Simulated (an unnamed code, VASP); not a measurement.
# Cross-check of LiF (Griceite) between VASP and the unnamed code

Aim: how closely do two programs agree when they are given the same cell, functional and k mesh? The cell comes out of the VASP series on this material, whose earlier steps may have relaxed, scaled or displaced it; both programs get it as it stands.

Calculated with the unnamed code; plane waves, with VASP 6.6.1 beside it; single point at r2SCAN with rVV10.

**1. Set-up**

It takes space group Fm-3m (No. 225, cubic). Conventional cell: a = 3.958 Å, b = 3.958 Å, c = 3.958 Å, α = 90.00°, β = 90.00°, γ = 90.00°. Nearest to Li lie 6 F at 1.98 Å. Nearest to F lie 6 Li at 1.98 Å. Farther neighbours and most contacts between anions are not listed.

Coordinates:

```cif
data_structure
_symmetry_space_group_name_H-M 'P 1'
_symmetry_Int_Tables_number 1
_cell_length_a 2.7986
_cell_length_b 2.7986
_cell_length_c 2.7986
_cell_angle_alpha 60.000
_cell_angle_beta 60.000
_cell_angle_gamma 60.000
_cell_volume 15.50
loop_
_atom_site_label
_atom_site_type_symbol
_atom_site_fract_x
_atom_site_fract_y
_atom_site_fract_z
_atom_site_occupancy
Li1 Li 0.00000 0.00000 0.00000 1
F2 F 0.50000 0.50000 0.50000 1
```

**2. VASP: single point, r2SCAN with rVV10**

A single point gives forces, pressure and levels at one fixed geometry, so differences don't come from the geometry; what else differs is listed under the comparison.

Lines of VASP's logs that name or quote its potential files are left out.

The input, INCAR:

```
SYSTEM = LiF
PREC = Accurate
ENCUT = 650
EDIFF = 1E-06
NELM = 100
ISMEAR = -5
SIGMA = 0.05
LREAL = .FALSE.
ALGO = Normal
METAGGA = R2SCAN
LUSE_VDW = .TRUE.
IVDW_NL = 2
BPARAM = 11.95
CPARAM = 0.0093
LASPH = .TRUE.
NBANDS = 17
LORBIT = 11
LWAVE = .FALSE.
LCHARG = .FALSE.
KPAR = 2
NEDOS = 2001
```

The input, POSCAR:

```
LiF
1.0
    0.0000000000      1.9788950195      1.9788950195
    1.9788950195      0.0000000000      1.9788950195
    1.9788950195      1.9788950195      0.0000000000
Li F
1 1
Direct
    0.0000000000      0.0000000000      0.0000000000
    0.5000000000      0.5000000000      0.5000000000
```

The input, KPOINTS:

```
Automatic mesh
0
Gamma
14 14 14
0 0 0
```

The projector-augmented-wave data sets are Li_sv and F (PBE family, release 64).

Started as:

```sh
$ mpirun -np 2 vasp_std
```

Numbers of over 12 decimals in the logs are rounded to 6 here.

Log:

```text
[banner, memory and clock lines left out]
running    2 mpi-ranks, on    1 nodes
 distrk:  each k-point on    1 cores,    2 groups
 distr:  one band on    1 cores,    1 groups

 POSCAR found type information on POSCAR LiF
 POSCAR found :  2 types and       2 ions
|                                                                             |
|               ----> ADVICE to this user running VASP <----                  |
|                                                                             |
|     You have switched on vdW-DFT.                                           |
|     This routine was written and supplied by Jiri Klimes. We recommend      |
|     that you carefully read and cite the following publications:            |
|       J. Klimes, D.R. Bowler, A. Michelides                                 |
|          J. Phys.: Cond Matt. 22 022201 (2010)                              |
|       J. Klimes, D.R. Bowler, A. Michelides                                 |
|          Phys. Rev. B. 83, 195131 (2011)                                    |
|     and references therein.                                                 |
|                                                                             |

|                                                                             |
|               ----> ADVICE to this user running VASP <----                  |
|                                                                             |
|     You enforced a specific xc type in the INCAR file but a different       |
|     [... a line on the potential file left out ...]
|     I HOPE YOU KNOW WHAT YOU ARE DOING!                                     |
|                                                                             |

 LDA part: xc-table for (None), standard interpolation
 POSCAR, INCAR and KPOINTS ok, starting setup
 FFT: planning ... GRIDC
 FFT: planning ... GRID_SOFT
 FFT: planning ... GRID
 WAVECAR not read
 entering main loop
       N       E                     dE             d eps       ncg     rms          rms(c)
Total rVV10 correction in eV:      0.2908349    10.0006423
Total rVV10 correction in eV:      0.2908349    10.0006423
DAV:   1     0.421476056019E+02    0.42148E+02   -0.57987E+03  3552   0.724E+02
DAV:   2    -0.132700081915E+02   -0.55418E+02   -0.53740E+02  4831   0.187E+02
DAV:   3    -0.146425879030E+02   -0.13726E+01   -0.13697E+01  4141   0.255E+01
DAV:   4    -0.146490202626E+02   -0.64324E-02   -0.64316E-02  4449   0.190E+00
DAV:   5    -0.146490524317E+02   -0.32169E-04   -0.32168E-04  4182   0.117E-01    0.381E+00
Total rVV10 correction in eV:      0.3047016    10.0006424
Total rVV10 correction in eV:      0.3047016    10.0006424
DAV:   6    -0.115929837800E+02    0.30561E+01   -0.47671E-01  3590   0.436E+00    0.153E+00
Total rVV10 correction in eV:      0.3165295    10.0006424
Total rVV10 correction in eV:      0.3165295    10.0006424
DAV:   7    -0.115900799331E+02    0.29038E-02   -0.42152E-01  4445   0.371E+00    0.124E+00
Total rVV10 correction in eV:      0.3133250    10.0006424
Total rVV10 correction in eV:      0.3133250    10.0006424
DAV:   8    -0.117826503034E+02   -0.19257E+00   -0.11884E+00  3904   0.581E+00    0.314E+00
Total rVV10 correction in eV:      0.3218289    10.0006424
Total rVV10 correction in eV:      0.3218289    10.0006424
DAV:   9    -0.115866759035E+02    0.19597E+00   -0.80933E-01  3865   0.459E+00    0.968E-02
Total rVV10 correction in eV:      0.3215197    10.0006424
Total rVV10 correction in eV:      0.3215197    10.0006424
DAV:  10    -0.115861268421E+02    0.54906E-03   -0.10944E-02  4035   0.835E-01    0.124E-01
Total rVV10 correction in eV:      0.3219634    10.0006424
Total rVV10 correction in eV:      0.3219634    10.0006424
DAV:  11    -0.115861867015E+02   -0.59859E-04   -0.54654E-05  4192   0.680E-02    0.976E-02
Total rVV10 correction in eV:      0.3217320    10.0006424
Total rVV10 correction in eV:      0.3217320    10.0006424
DAV:  12    -0.115860150945E+02    0.17161E-03   -0.83554E-04  4038   0.151E-01    0.575E-03
Total rVV10 correction in eV:      0.3217636    10.0006424
Total rVV10 correction in eV:      0.3217636    10.0006424
DAV:  13    -0.115860137514E+02    0.13431E-05   -0.87714E-06  4455   0.235E-02    0.287E-03
Total rVV10 correction in eV:      0.3217654    10.0006424
Total rVV10 correction in eV:      0.3217654    10.0006424
DAV:  14    -0.115860135839E+02    0.16745E-06   -0.10833E-07  2570   0.248E-03
Total rVV10 correction in eV:      0.3217731    10.0006424
Total rVV10 correction in eV:      0.3217731    10.0006424
Total rVV10 correction in eV:      0.3217672    10.0006424
Total rVV10 correction in eV:      0.3217672    10.0006424
   1 F= -.11586014E+02 E0= -.11586014E+02  d E =0.000000E+00
```

Hardware: 2 MPI ranks of Intel Xeon 6975P-C (Granite Rapids), shared host.

Parts of OUTCAR (step 2):

```text
ion  position               nearest neighbor table
   1  0.000  0.000  0.000-   2 1.98   2 1.98   2 1.98   2 1.98   2 1.98   2 1.98
   2  0.500  0.500  0.500-   1 1.98   1 1.98   1 1.98   1 1.98   1 1.98   1 1.98

  LATTYP: Found a face centered cubic cell.
 ALAT       =     3.9577900390

 Subroutine GETGRP returns: Found 48 space group operations
 (whereof 48 operations were pure point group operations)

The static configuration has the point symmetry O_h .

 Found    104 irreducible k-points:

   k-points           NKPTS =    104   k-points in BZ     NKDIM =    104   number of bands    NBANDS=     17

   dimension x,y,z NGX =    24 NGY =   24 NGZ =   24
   dimension x,y,z NGXF=    48 NGYF=   48 NGZF=   48

   ENCUT  =  650.0 eV  47.77 Ry    6.91 a.u.   5.82  5.82  5.82*2*pi/ulx,y,z

   NELECT =      10.0000    total number of electrons

 k-points in reciprocal lattice and weights: Automatic mesh
   0.00000000  0.00000000  0.00000000       0.000
   0.07142857  0.00000000  0.00000000       0.003
   0.14285714  0.00000000  0.00000000       0.003
   0.21428571  0.00000000  0.00000000       0.003
   0.28571429  0.00000000  0.00000000       0.003
   0.35714286  0.00000000  0.00000000       0.003
   0.42857143  0.00000000  0.00000000       0.003
   0.50000000  0.00000000  0.00000000       0.001
   0.07142857  0.07142857  0.00000000       0.002
[...]
-0.28571429  0.42857143  0.21428571       0.009
  -0.28571429  0.50000000  0.21428571       0.004

 average (electrostatic) potential at core
       1 -64.9560       2 -81.0017

 E-fermi :  -1.2867

 k-point     1 :       0.0000    0.0000    0.0000
  band No.  band energies     occupation
      1     -43.2353      2.00000
      2     -22.5672      2.00000
      3      -1.3245      2.00000
      4      -1.3245      2.00000
      5      -1.3245      2.00000
      6       9.4043      0.00000
      7      24.6416      0.00000
      8      24.6416      0.00000
      9      24.6416      0.00000
     10      25.4530      0.00000
    ...

 k-point     2 :       0.0714    0.0000    0.0000
  band No.  band energies     occupation
      1     -43.2319      2.00000
      2     -22.5466      2.00000
      3      -1.4804      2.00000
      4      -1.3382      2.00000
      5      -1.3382      2.00000
      6       9.5532      0.00000
      7      22.6790      0.00000
      8      24.0339      0.00000
      9      24.0341      0.00000
     10      25.8498      0.00000
    ...

 k-point     3 :       0.1429    0.0000    0.0000
  band No.  band energies     occupation
      1     -43.2219      2.00000
      2     -22.4875      2.00000
      3      -1.8984      2.00000
      4      -1.3763      2.00000
      5      -1.3763      2.00000
      6       9.9331      0.00000
      7      20.5517      0.00000
      8      22.9488      0.00000
      9      22.9491      0.00000
     10      26.5846      0.00000
    ...

  Total        0.0000077      0.0000077      0.0000077      0.0000000      0.0000000      0.0000000
  in kB        0.0007953      0.0007953      0.0007953      0.0000000      0.0000000      0.0000000
  external PRESSURE =       0.0007953 kB  Pullay stress =       0.0000000 kB

  energy-cutoff  :      650.00
  volume of cell :       15.50
      direct lattice vectors                 reciprocal lattice vectors
     0.000000000  1.978895019  1.978895019    -0.252666258  0.252666258  0.252666258
     1.978895019  0.000000000  1.978895019     0.252666258 -0.252666258  0.252666258
     1.978895019  1.978895019  0.000000000     0.252666258  0.252666258 -0.252666258

 POSITION                                       TOTAL-FORCE (eV/Angst)
 -----------------------------------------------------------------------------------
      0.00000      0.00000      0.00000         0.000000      0.000000     -0.000000
      1.97890      1.97890      1.97890        -0.000000     -0.000000      0.000000
 -----------------------------------------------------------------------------------
    total drift:                               -0.000000     -0.000000      0.000000

  FREE ENERGIE OF THE ION-ELECTRON SYSTEM (eV)
  ---------------------------------------------------
  free  energy   TOTEN  =       -11.5860135839 eV

  energy  without entropy=      -11.5860135839  energy(sigma->0) =      -11.58601358

 total charge
# of ion       s       p       d       tot
------------------------------------------
    1        2.016   0.017   0.000   2.032
    2        1.727   4.447   0.000   6.175
--------------------------------------------------
tot          3.743   4.464   0.000   8.207

[... 3 further parts left out ...]
```

The run ends at a pressure of 0.00 GPa.

**3. The unnamed code: single point, r2SCAN with rVV10**

The unnamed code runs on its default PAW (the set named soft_2) files.

The same cell, functional, mesh and smearing now go to the unnamed code, which takes its cutoff from its data sets.

The input, input.yaml:

```yaml
crystal:
  lattice:
    - [0.0, 1.9788950195, 1.9788950195]
    - [1.9788950195, 0.0, 1.9788950195]
    - [1.9788950195, 1.9788950195, 0.0]
  atoms:
    - { symbol: Li, position: [0.0, 0.0, 0.0] }
    - { symbol: F, position: [0.5, 0.5, 0.5] }
hamiltonian:
  xc: r2scan
  pseudopotentials: { kind: paw }
  dispersion: rvv10
kpoints:
  mp_grid: { grid: [14, 14, 14] }
scf:
  occupations: { method: tetrahedron }
output:
  forces: true
  stress: true
```

Started as:

```sh
$ dft run input.yaml --threads 2 --pin off --max-ram 4608MiB --backend cpu --events-out ev --progress --plain --runs-dir out
```

Log:

```text
Warning: output.forces, output.stress, relax.cell or npt_langevin: where a Kohn–Sham band that disperses or a degenerate level is filled in part under the method tetrahedron, the forces or the stress that this run publishes need not agree with its energy (scf.occupations.method in the input reference, under Limitations); prefer a smearing scheme for the forces or the stress
Engine: dft, aarch64-unknown-linux-gnu
Pseudopotentials: kind: paw
Pseudopotential: Li, paw, valence charge 3, recommended cutoff 500 eV (meta_gga), Li.paw
Pseudopotential: F, paw, valence charge 7, recommended cutoff 500 eV (meta_gga), F.paw
Functional definition: r2SCAN+rVV10
  parameter k0 = 0.174
  parameter k1 = 0.065
  parameter a1 = 4.9479
  exchange = r2scan_x(k0 = k0, k1 = k1, a1 = a1)
  correlation = r2scan_c + rvv10(11.95, 0.0093)
Crystal: 2 atoms, lattice volume = 15.499 Å³
Basis set: ecut = 500 eV, 411 PW (Γ), exchange–correlation on 96×96×96 points (64 copies of the dense FFT grid, shifted against one another)
Bands: 9, of which v1, the nominal top of the filled ones, is band 5 counted from 1 (4 counted from 0)
Symmetry: 48 space group operations
Space group: Fm-3m (ITA 225), of the structure as read, at distance tolerance 2.5e-5 Å
k-points: 104 of 2744
Non-local potential: Li, projectors of the file, l = 0: 3, l = 1: 2, l = 2: 1
Non-local potential: F, projectors of the file, l = 0: 2, l = 1: 2, l = 2: 1
PAW form: soft (Blöchl's): semilocal exchange-correlation on the pseudo side does not see the compensation charge
rVV10 density: all electrons in the spheres
PAW frozen core: F, regenerated for the run's functional (the file was generated under x = pbe(κ = 0.804, μ = 0.219515), c = pbe(β = 0.066725))
PAW one-centre angular grid: Li, 302 points (default); XC on 327 of its mesh's 2665 points in the sphere
PAW one-centre angular grid: F, 302 points (default); XC on 160 Gauss nodes
Initial density: superposition of atomic densities (neutral atoms: chi_scale 0, normalization atom), corrected by the library's trained network
Initial wavefunctions: pseudopotential atomic-orbital guess
Functional: x = r2scan, c = r2scan + rvv10(b = 11.95, C = 0.0093); τ floored in thin density (d = 2e-4 eV/Å³)
SCF iter   1: F=—  HF=-1017.862493 eV  |F-HF|=—  |Δ(HF+E_count)|=         —  Δρ=5.82e-3  dr2=4.33e-3  dr2_τ=3.34e-2  ethr=1.77e-3  ⟨swp⟩=5.9  Hψ=5985  notcnv=0
preconditioner: auto → none  [insulator: Δε(μ)=10.631 eV  Ē_g=25.047 eV  n_scr=0 (ndim 8)  ℏωp=26.7 eV  f_vac=0.000  ε∞_Penn≈2.1]
SCF iter   2: F=—  HF=-1017.907323 eV  |F-HF|=—  |Δ(HF+E_count)|=   4.48e-2  Δρ=3.62e-3  dr2=4.83e-4  dr2_τ=1.83e-4  ethr=4.33e-5  ⟨swp⟩=3.0  Hψ=3120  notcnv=0
SCF iter   3: F=—  HF=-1017.907318 eV  |F-HF|=—  |Δ(HF+E_count)|=   4.66e-6  Δρ=1.20e-3  dr2=1.08e-4  dr2_τ=1.95e-5  ethr=4.83e-6  ⟨swp⟩=2.6  Hψ=1698  notcnv=0
SCF iter   4: F=—  HF=-1017.907299 eV  |F-HF|=—  |Δ(HF+E_count)|=   1.93e-5  Δρ=5.77e-5  dr2=4.01e-7  dr2_τ=8.81e-8  ethr=1.08e-6  ⟨swp⟩=2.0  Hψ=1352  notcnv=0
SCF iter   5: F=—  HF=-1017.907300 eV  |F-HF|=—  |Δ(HF+E_count)|=   5.60e-7  Δρ=1.71e-5  dr2=2.21e-8  dr2_τ=4.89e-9  ethr=1.00e-9  ⟨swp⟩=3.9  Hψ=2531  notcnv=0
SCF iter   6: F=-1017.907300 eV  HF=-1017.907300 eV  |F-HF|=6.51e-10  |Δ(HF+E_count)|=   3.24e-8  Δρ=5.64e-6  dr2=2.85e-9  dr2_τ=2.13e-10  ethr=2.21e-10  ⟨swp⟩=2.0  Hψ=4029  notcnv=0
SCF 1 converged in 6 iterations: F = -1017.907300 eV  dr2 = 2.85e-9
  greatest PAW one-centre occupation: 0.999 electrons in one spin orbital (limit 2), on the Li atom at site 0 (counted from 0), in its partial waves of l = 0
SCF converged after 6 iterations
Stability not checked: this state was not tested for a lower state beside it, because cold or Methfessel-Paxton smearing, or corrected tetrahedra, fill the levels in a way that the test cannot read (fill_not_monotonic; see scf.lower_state_search)
Free energy (F): -1017.907300 eV
Harris-Foulkes:  -1017.907300 eV  (|F-HF|=6.51e-10)
Internal energy: -1017.907300 eV  (E = F + TS)
E sigma→0 (E₀):  -1017.907300 eV
Fermi energy:    0.797864 eV
--- Per-component energies (eV) ---
  E_band       = -124.459706
  E_kinetic    = 232.768782
  E_local      = -627.064119  (includes V_loc(G=0)·N_el)
  E_nonlocal   = 39.706454
  E_hartree    = 219.657949
  E_xc         = -90.812454
  E_vxc        = -133.130249  (∫ρ·V_xc dr)
  E_paw        = -225.120119  (= ΣΔE_a)
  E_vpaw       = -85.686971  (= ΣTr[D̂ρ^β])
  E_aug_tail   = 0.000593  (compensation charges beyond the density's cutoff)
  E_vtau       = 9.631286  (kinetic-family band-sum trace: ∫τ·v_τ [+ j·A + Jᵃ·Aᵃ] dr)
  E_ewald      = -567.012993
  E_core_change = -0.031392  (= ΣΔE_core)
  E_smearing   = -0.000000  (= −TS)
  E_closure    = -0.000000  (closes the sum)
  Σ components = -1017.907300   (vs F -1017.907300, Δ=0.00e0)
--- Forces (eV/Å), atoms counted from 1 ---
  atom   1  Li    -0.00000000     0.00000000    -0.00000000
  atom   2  F      0.00000000    -0.00000000     0.00000000
  max |Σ_I F_I| component: 4.40e-29 eV/Å
--- Stress (GPa, compression-positive) ---
        0.999718      -0.000000      -0.000000
        0.000000       0.999718      -0.000000
        0.000000      -0.000000       0.999718
  P = ⅓ Tr σ = 0.9997 GPa (9.997 kbar)
--- Band table (eV; the first three rows and the last of 104) ---
  k-point 0: bands = ["-40.9486", "-20.4577", "0.7979", "0.7979", "0.7979", "11.2963", "26.9059", "26.9059", "26.9059"]
  k-point 1: bands = ["-40.9450", "-20.4363", "0.6383", "0.7844", "0.7844", "11.4554", "24.7657", "25.9957", "25.9957"]
  k-point 2: bands = ["-40.9350", "-20.3755", "0.2114", "0.7470", "0.7470", "11.8637", "22.6464", "24.8658", "24.8658"]
  k-point 103: bands = ["-40.8569", "-19.7285", "-1.6751", "-1.2016", "-0.0793", "17.3672", "17.5319", "20.0573", "22.1706"]
```

The job ended after 2.1 s (2 threads of Arm Neoverse V2, shared host; peak memory 0.34 GiB; 3.5 s of CPU time).

The run ends at a pressure of 1.00 GPa.

**4. Differences**

Known differences besides the PAW data sets themselves: VASP keeps PBE cores, the unnamed code makes them for the functional; the cutoff is 500 eV in the unnamed code and 650 eV in VASP. Total energies have different zeros and are not compared.

Both answers:

| quantity | unnamed code | VASP | difference |
| --- | --- | --- | --- |
| pressure (GPa) | 1.00 | 0.00 | +1.00 |
| gap on the k mesh (eV) | 10.498 | 10.729 | -0.230 |

The unnamed code's pressure holds a Pulay correction of 0.13 GPa; VASP's holds none.

**5. Further runs**

The difference is large enough to ask for its cause, so further runs change the set-up of one program at a time, as the table lists.

| run | difference in gap on the k mesh (eV) |
| --- | --- |
| as above | -0.23 |
| cores kept as stored, as VASP does | -0.23 |
| unnamed code's larger PAW set (cutoff 1300 eV) | -0.23 |
| norm-conserving potentials (cutoff 1143 eV) | -0.45 |

Wall times of the further runs, in the table's order: the unnamed code 2 s, the unnamed code 8.9 s and the unnamed code 5.8 s, on 2 threads of Arm Neoverse V2, shared host.

**6. The unnamed code: single point, r2SCAN with rVV10**

A single point gives forces, pressure and levels at one fixed geometry, so differences don't come from the geometry; what else differs is listed under the comparison. The cell compared in this pair holds 14.88 Å³, against 15.50 Å³ for the pair before.

The cell is a member of a volume series, scaled by 0.96 from a relaxed one, so a pressure remains.

The input, input.yaml:

```yaml
crystal:
  lattice:
    - [0.0, 1.9521499164, 1.9521499164]
    - [1.9521499164, 0.0, 1.9521499164]
    - [1.9521499164, 1.9521499164, 0.0]
  atoms:
    - { symbol: Li, position: [0.0, 0.0, 0.0] }
    - { symbol: F, position: [0.5, 0.5, 0.5] }
hamiltonian:
  xc: r2scan
  pseudopotentials: { kind: paw }
  dispersion: rvv10
kpoints:
  mp_grid: { grid: [10, 10, 10] }
scf:
  occupations: { method: gaussian, width: 0.05 }
  n_extra_bands: 4
output:
  forces: true
  stress: true
  eigenvalues: true
```

Log:

```text
[...]
Crystal: 2 atoms, lattice volume = 14.879 Å³
Basis set: ecut = 500 eV, 339 PW (Γ), exchange–correlation on 96×96×96 points (64 copies of the dense FFT grid, shifted against one another)
Bands: 9, of which v1, the nominal top of the filled ones, is band 5 counted from 1 (4 counted from 0)
Symmetry: 48 space group operations
[...]
k-points: 47 of 1000
[...]
Free energy (F): -1017.896440 eV
[...]
Internal energy: -1017.896440 eV  (E = F + TS)
E sigma→0 (E₀):  -1017.896440 eV
Fermi energy:    6.612470 eV
[...]
--- Stress (GPa, compression-positive) ---
        4.746188      -0.000000      -0.000000
       -0.000000       4.746188       0.000000
       -0.000000      -0.000000       4.746188
  P = ⅓ Tr σ = 4.7462 GPa (47.462 kbar)
--- Band table (eV; the first three rows and the last of 47) ---
[...]
[key lines of the parts left out:]
SCF converged after 6 iterations
```

Wall time 1.5 s (2 threads); peak memory 0.32 GiB; 2.4 s of CPU time.

The run ends at a pressure of 4.75 GPa.

(Continued in part 2 of 2.)

[Lines on the potential files, build, host, timing and source positions are cut from VASP's logs without a mark.]

[Logs are printed without paths, hosts, clocks, repeated set-up lines and the standing remarks that a program may print on its own settings, such as how far it seeks lower states.]

[Hosts, paths, dates, database ids (printed as entryN), source tags and the programs' standing remarks are cut or masked in the printed files.]
